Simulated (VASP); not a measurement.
# TePb (Fm-3m) in VASP: single point with PBEsol

Aim: the single point of TePb with PBEsol.

Program: VASP 6.6.1. These are calculated values, not measurements. Logs are shortened: lines on timing, memory, paths and dates and some standing lists are left out, and cuts for length are marked.

## (1) The cell of the first run

It takes space group Fm-3m (No. 225, cubic). Conventional cell: a = 6.462 Å, b = 6.462 Å, c = 6.462 Å, α = 90.00°, β = 90.00°, γ = 90.00°. Within 4.3 Å of Pb (site symmetry m-3m) lie 6 Te at 3.23 Å. Within 4.3 Å of Te (site symmetry m-3m) lie 6 Pb at 3.23 Å.

## (2) Single point, PBEsol

INCAR

```
SYSTEM = TePb
ALGO     = Normal         ! electronic algorithm
EDIFF    = 1E-6           ! SCF threshold, eV
ENCUT    = 520            ! plane-wave cutoff, eV
GGA      = PS             ! functional
ISIF     = 2              ! what is computed and relaxed
ISMEAR   = -1             ! smearing method
LASPH    = .True.         ! aspherical terms in the spheres
LCHARG   = .False.        ! write CHGCAR
LREAL    = .False.        ! projectors in reciprocal space
LWAVE    = .False.        ! write WAVECAR
NBANDS   = 28             ! bands
NELM     = 80             ! most SCF steps
PREC     = Accurate       ! precision mode
SIGMA    = 0.02           ! smearing width, eV
```

KPOINTS

```
k-points
0
Gamma
  8 8 6
  0 0 0
```

POSCAR

```
TePb
1.0
    4.5693240200      0.0000000000      0.0000000000
    0.0000000000      4.5693240200      0.0000000000
    0.0000000000      0.0000000000      6.4620000000
Pb Te
2 2
Direct
    0.0000000000      0.0000000000      0.0000000000
    0.5000000000      0.5000000000      0.5000000000
    0.5000000000      0.5000000000      0.0000000000
    0.0000000000      0.0000000000      0.5000000000
```

Potentials or basis: VASP PAW PBE potentials, release 64 (Pb_d, Te).

Run with:

```bash
> cat potpaw_PBE.64/Pb_d/POTCAR potpaw_PBE.64/Te/POTCAR > POTCAR
> mpirun -np 1 vasp_std > vasp.out
```

OUTCAR:

```text
SYSTEM = TePb
   EDIFF = 1E-6
   ENCUT = 520
   GGA = PS
   ISIF = 2
   ISMEAR = -1
   LASPH = .True.
   LREAL = .False.
   NELM = 80
   PREC = Accurate

 ion  position               nearest neighbor table
   1  0.000  0.000  0.000-   3 3.23   3 3.23   3 3.23   3 3.23   4 3.23   4 3.23
   2  0.500  0.500  0.500-   4 3.23   4 3.23   4 3.23   4 3.23   3 3.23   3 3.23
   3  0.500  0.500  0.000-   1 3.23   1 3.23   1 3.23   1 3.23   2 3.23   2 3.23
   4  0.000  0.000  0.500-   2 3.23   2 3.23   2 3.23   2 3.23   1 3.23   1 3.23

  LATTYP: Found a simple tetragonal cell.
 ALAT       =     4.5693240200
 C/A-ratio  =     1.4142135624

  Lattice vectors:

 A1 = (   4.5693240200,   0.0000000000,   0.0000000000)
 A2 = (   0.0000000000,   4.5693240200,   0.0000000000)
 A3 = (   0.0000000000,   0.0000000000,   6.4620000000)

Analysis of symmetry for initial positions (statically):
=====================================================================
 Subroutine PRICEL returns following result:

  LATTYP: Found a face centered cubic cell.
 ALAT       =     6.4620000000

  Lattice vectors:

 A1 = (  -2.2846620100,  -2.2846620100,  -3.2310000000)
 A2 = (   2.2846620100,  -2.2846620100,  -3.2310000000)
 A3 = (   0.0000000000,  -4.5693240200,   0.0000000000)

   2 primitive cells build up your supercell.

 Routine SETGRP: Setting up the symmetry group for a
 simple tetragonal supercell.

 Subroutine GETGRP returns: Found 16 space group operations
 (whereof 16 operations were pure point group operations)
 out of a pool of 16 trial point group operations.

The static configuration has the point symmetry D_4h.

Analysis of symmetry for dynamics (positions and initial velocities):
=====================================================================
 Subroutine PRICEL returns following result:

  LATTYP: Found a face centered cubic cell.
 ALAT       =     6.4620000000

  Lattice vectors:

 A1 = (  -2.2846620100,  -2.2846620100,  -3.2310000000)
 A2 = (   2.2846620100,  -2.2846620100,  -3.2310000000)
 A3 = (   0.0000000000,  -4.5693240200,   0.0000000000)

   2 primitive cells build up your supercell.

 Routine SETGRP: Setting up the symmetry group for a
 simple tetragonal supercell.

 Subroutine GETGRP returns: Found 16 space group operations
 (whereof 16 operations were pure point group operations)
 out of a pool of 16 trial point group operations.

The dynamic configuration has the point symmetry D_4h.

 Subroutine INISYM returns: Found 16 space group operations
 (whereof 16 operations are pure point group operations),
 and found     2 'primitive' translations

----------------------------------------------------------------------------------------

                                     Primitive cell

  volume of cell :      67.4592

  direct lattice vectors                    reciprocal lattice vectors
    -2.284662010 -2.284662010 -3.231000000    -0.218850752 -0.000000000 -0.154750851
     2.284662010 -2.284662010 -3.231000000     0.218850752 -0.000000000 -0.154750851
     0.000000000 -4.569324020  0.000000000     0.000000000 -0.218850752  0.154750851

  length of vectors
     4.569324020  4.569324020  4.569324020     0.268036337  0.268036337  0.268036337

  position of ions in fractional coordinates (direct lattice)
     0.000000000  0.000000000  0.000000000
     0.500000000  0.500000000  0.500000000

  ion indices of the primitive-cell ions
   primitive index   ion index
                 1           1
                 2           4

----------------------------------------------------------------------------------------

 KPOINTS: k-points

Automatic generation of k-mesh.
 Grid dimensions read from file:
 generate k-points for:    8    8    6

 Generating k-lattice:

  Cartesian coordinates                     Fractional coordinates (reciprocal lattice)
     0.027356344  0.000000000  0.000000000     0.125000000  0.000000000  0.000000000
     0.000000000  0.027356344  0.000000000     0.000000000  0.125000000  0.000000000
     0.000000000  0.000000000  0.025791809     0.000000000  0.000000000  0.166666667

  Length of vectors
     0.027356344  0.027356344  0.025791809

  Shift w.r.t. Gamma in fractional coordinates (k-lattice)
     0.000000000  0.000000000  0.000000000

 Subroutine IBZKPT returns following result:
 ===========================================

 Found     60 irreducible k-points:

 Following reciprocal coordinates:
            Coordinates               Weight
  0.000000  0.000000  0.000000      1.000000
  0.125000  0.000000  0.000000      4.000000
  0.250000  0.000000  0.000000      4.000000
  0.375000  0.000000  0.000000      4.000000
  0.500000  0.000000  0.000000      2.000000
  0.125000  0.125000  0.000000      4.000000
[... 16 lines left out ...]
  0.375000  0.125000  0.166667     16.000000
  0.500000  0.125000  0.166667      8.000000
 [... further k-points ...]
   k-points           NKPTS =     60   k-points in BZ     NKDIM =     60   number of bands    NBANDS=     28
   number of dos      NEDOS =    301   number of ions     NIONS =      4
   total plane-waves  NPLWV =  62208
   dimension x,y,z NGX =    36 NGY =   36 NGZ =   48
   dimension x,y,z NGXF=    72 NGYF=   72 NGZF=   96
   ions per type =               2   2
   NGX,Y,Z   is equivalent  to a cutoff of  13.10, 13.10, 12.35 a.u.
   NGXF,Y,Z  is equivalent  to a cutoff of  26.20, 26.20, 24.70 a.u.
 SYSTEM =  TePb
   PREC   = accura    normal or accurate (medium, high low for compatibility)
   ISTART =      0    job   : 0-new  1-cont  2-samecut
   ICHARG =      2    charge: 1-file 2-atom 10-const
   ISPIN  =      1    spin polarized calculation?
   LNONCOLLINEAR =      F non collinear calculations
   LSORBIT =      F    spin-orbit coupling
   LASPH  =      T    aspherical Exc in radial PAW
   ENCUT  =  520.0 eV  38.22 Ry    6.18 a.u.   8.50  8.50 12.02*2*pi/ulx,y,z
   NELM   =     80;   NELMIN=  2; NELMDL= -5     # of ELM steps
   EDIFF  = 0.1E-05   stopping-criterion for ELM
   LREAL  =      F    real-space projection
   EDIFFG = 0.1E-04   stopping-criterion for IOM
   NSW    =      0    number of steps for IOM
   IBRION =     -1    ionic relax: 0-MD 1-quasi-New 2-CG
   NFREE  =      0    steps in history (QN), initial steepest desc. (CG)
   ISIF   =      2    stress and relaxation
   ISYM   =      2    0-nonsym 1-usesym 2-fastsym
   POTIM  = 0.5000    time-step for ionic-motion
   TEBEG  =    0.0;   TEEND  =   0.0 temperature during run
   PSTRESS=    0.0 pullay stress
   NELECT =      40.0000    total number of electrons
   NUPDOWN=      -1.0000    fix difference up-down
   EMIN   =  10.00;   EMAX   =-10.00  energy-range for DOS
   EFERMI =   0.00;   METHOD = LEGACY
   ISMEAR =    -1;   SIGMA  =   0.02  broadening in eV -4-tet -1-fermi 0-gaus
   EFERMI_NEDOS =   21; number of points for ismear=-14 and -15
   IALGO  =     38    algorithm
   IMIX   =      4    mixing-type and parameters
     AMIX     =   0.40;   BMIX     =  1.00
     AMIX_MAG =   1.60;   BMIX_MAG =  1.00
  volume/ion in A,a.u.               =      33.73       227.62
  Fermi-wavevector in a.u.,A,eV,Ry     =   1.091619  2.062861 16.213147  1.191633
  Thomas-Fermi vector in A             =   2.227868
   LORBIT       =      0    0 simple, 1 ext, 2 COOP (PROOUT), +10 PAW based schemes
   GGA     = PS    functional components
   LHFCALC =     F    Hartree Fock is set to
   AEXX    =    0.0000 exact exchange contribution
   IVDW    =     0    specifies the selected vdW correction
   LEPSILON=     F    determine dielectric tensor
   LRPA    =     F    only Hartree local field effects (RPA)
 non-spin polarized calculation
  energy-cutoff  :      520.00
  volume of cell :      134.92
 maximum number of plane-waves:      3666
 NGX is ok and might be reduce to    36
   NGX = 17   NGY = 17   NGZ = 25

 number of electron      40.0000015 magnetization

 Free energy of the ion-electron system (eV)
  ---------------------------------------------------
  ext. energy  EPLUGINS =         0.00000000
  ---------------------------------------------------
  free energy    TOTEN  =       -16.51657098 eV

  energy without entropy =      -16.51657098  energy(sigma->0) =      -16.51657098

 E-fermi :   5.7931     XC(G=0):  -9.4702

 val. band max:        5.4589622100   @ k =   0.5000   0.0000   0.5000
 cond. band min:       6.1276750420   @ k =   0.5000   0.0000   0.5000
 fundamental gap:      0.6687128319
 Fermi energy:         5.7930596330

 k-point     1 :       0.0000    0.0000    0.0000
  band No.  band energies     occupation
      1     -11.2316      2.00000
      2     -11.1678      2.00000
      3     -11.1677      2.00000
      4     -11.1671      2.00000
      5     -11.1569      2.00000
      6     -11.1569      2.00000
[... 20 lines left out ...]
     27      11.2180      0.00000
     28      11.2181      0.00000

 k-point     2 :       0.1250    0.0000    0.0000
  band No.  band energies     occupation
      1     -11.2270      2.00000
      2     -11.1698      2.00000
      3     -11.1680      2.00000
      4     -11.1646      2.00000
      5     -11.1592      2.00000
      6     -11.1568      2.00000
[... 20 lines left out ...]
     27      11.0051      0.00000
     28      11.3075      0.00000

 k-point     3 :       0.2500    0.0000    0.0000
  band No.  band energies     occupation
      1     -11.2152      2.00000
      2     -11.1744      2.00000
      3     -11.1709      2.00000
      4     -11.1663      2.00000
      5     -11.1578      2.00000
      6     -11.1562      2.00000
[... 20 lines left out ...]
     27      11.0561      0.00000
     28      11.3779      0.00000

 k-point     4 :       0.3750    0.0000    0.0000
  band No.  band energies     occupation
      1     -11.2007      2.00000
      2     -11.1783      2.00000
      3     -11.1772      2.00000
      4     -11.1740      2.00000
      5     -11.1543      2.00000
      6     -11.1498      2.00000
[... 578 lines left out ...]
     27      10.5762      0.00000
     28      11.2023      0.00000

 k-point    23 :       0.3750    0.1250    0.1667
  band No.  band energies     occupation
      1     -11.2009      2.00000
      2     -11.1890      2.00000
      3     -11.1741      2.00000
      4     -11.1708      2.00000
      5     -11.1570      2.00000
      6     -11.1499      2.00000
[... 20 lines left out ...]
     27      10.6626      0.00000
     28      12.0590      0.00000

 k-point    24 :       0.5000    0.1250    0.1667
  band No.  band energies     occupation
      1     -11.1949      2.00000
      2     -11.1949      2.00000
      3     -11.1739      2.00000
      4     -11.1739      2.00000
      5     -11.1541      2.00000
      6     -11.1541      2.00000
[... 20 lines left out ...]
     27      11.2572      0.00000
     28      11.2572      0.00000

 [... further k-points ...]
[... 5 lines left out ...]
  --------------------------------------------------------------------------------------
  -------------------------------------------------------------------------------------
  Total       -0.3546164     -0.3546164     -0.3808097      0.0000000     -0.0000000     -0.0000000
  in kB       -4.2111289     -4.2111289     -4.5221787      0.0000000     -0.0000000     -0.0000000
  external PRESSURE =      -4.3148122 kB  Pullay stress =       0.0000000 kB

 VOLUME and BASIS-vectors are now :
 -----------------------------------------------------------------------------
  energy-cutoff  :      520.00
  volume of cell :      134.92
      direct lattice vectors                 reciprocal lattice vectors
     4.569324020  0.000000000  0.000000000     0.218850752  0.000000000  0.000000000
     0.000000000  4.569324020  0.000000000     0.000000000  0.218850752  0.000000000
     0.000000000  0.000000000  6.462000000     0.000000000  0.000000000  0.154750851

 POSITION                                       TOTAL-FORCE (eV/Angst)
 -----------------------------------------------------------------------------------
      0.00000      0.00000      0.00000         0.000000     -0.000000      0.000000
      2.28466      2.28466      3.23100        -0.000000      0.000000      0.000000
      2.28466      2.28466      0.00000         0.000000     -0.000000     -0.000000
      0.00000      0.00000      3.23100         0.000000     -0.000000     -0.000000
 -----------------------------------------------------------------------------------
    total drift:                                0.000000      0.000000      0.000000

  FREE ENERGIE OF THE ION-ELECTRON SYSTEM (eV)
  ---------------------------------------------------
  free  energy   TOTEN  =       -16.5165709768 eV

  energy  without entropy=      -16.5165709760  energy(sigma->0) =      -16.51657098
```

Wall time 68 s (1 thread of Intel Xeon Platinum 8559C (Emerald Rapids), shared host); peak memory 0.36 GiB.

Results:

| Quantity | Value |
| --- | --- |
| Free energy | -16.5166 eV |
| Pressure | -0.4 GPa |
| Band gap on the k mesh | 0.67 eV |

Caveat: the PAW data sets were made with another functional, which shifts forces and pressure a little; spin-orbit coupling is left out, which moves the levels of the heavy elements. A k mesh can miss the band edges.
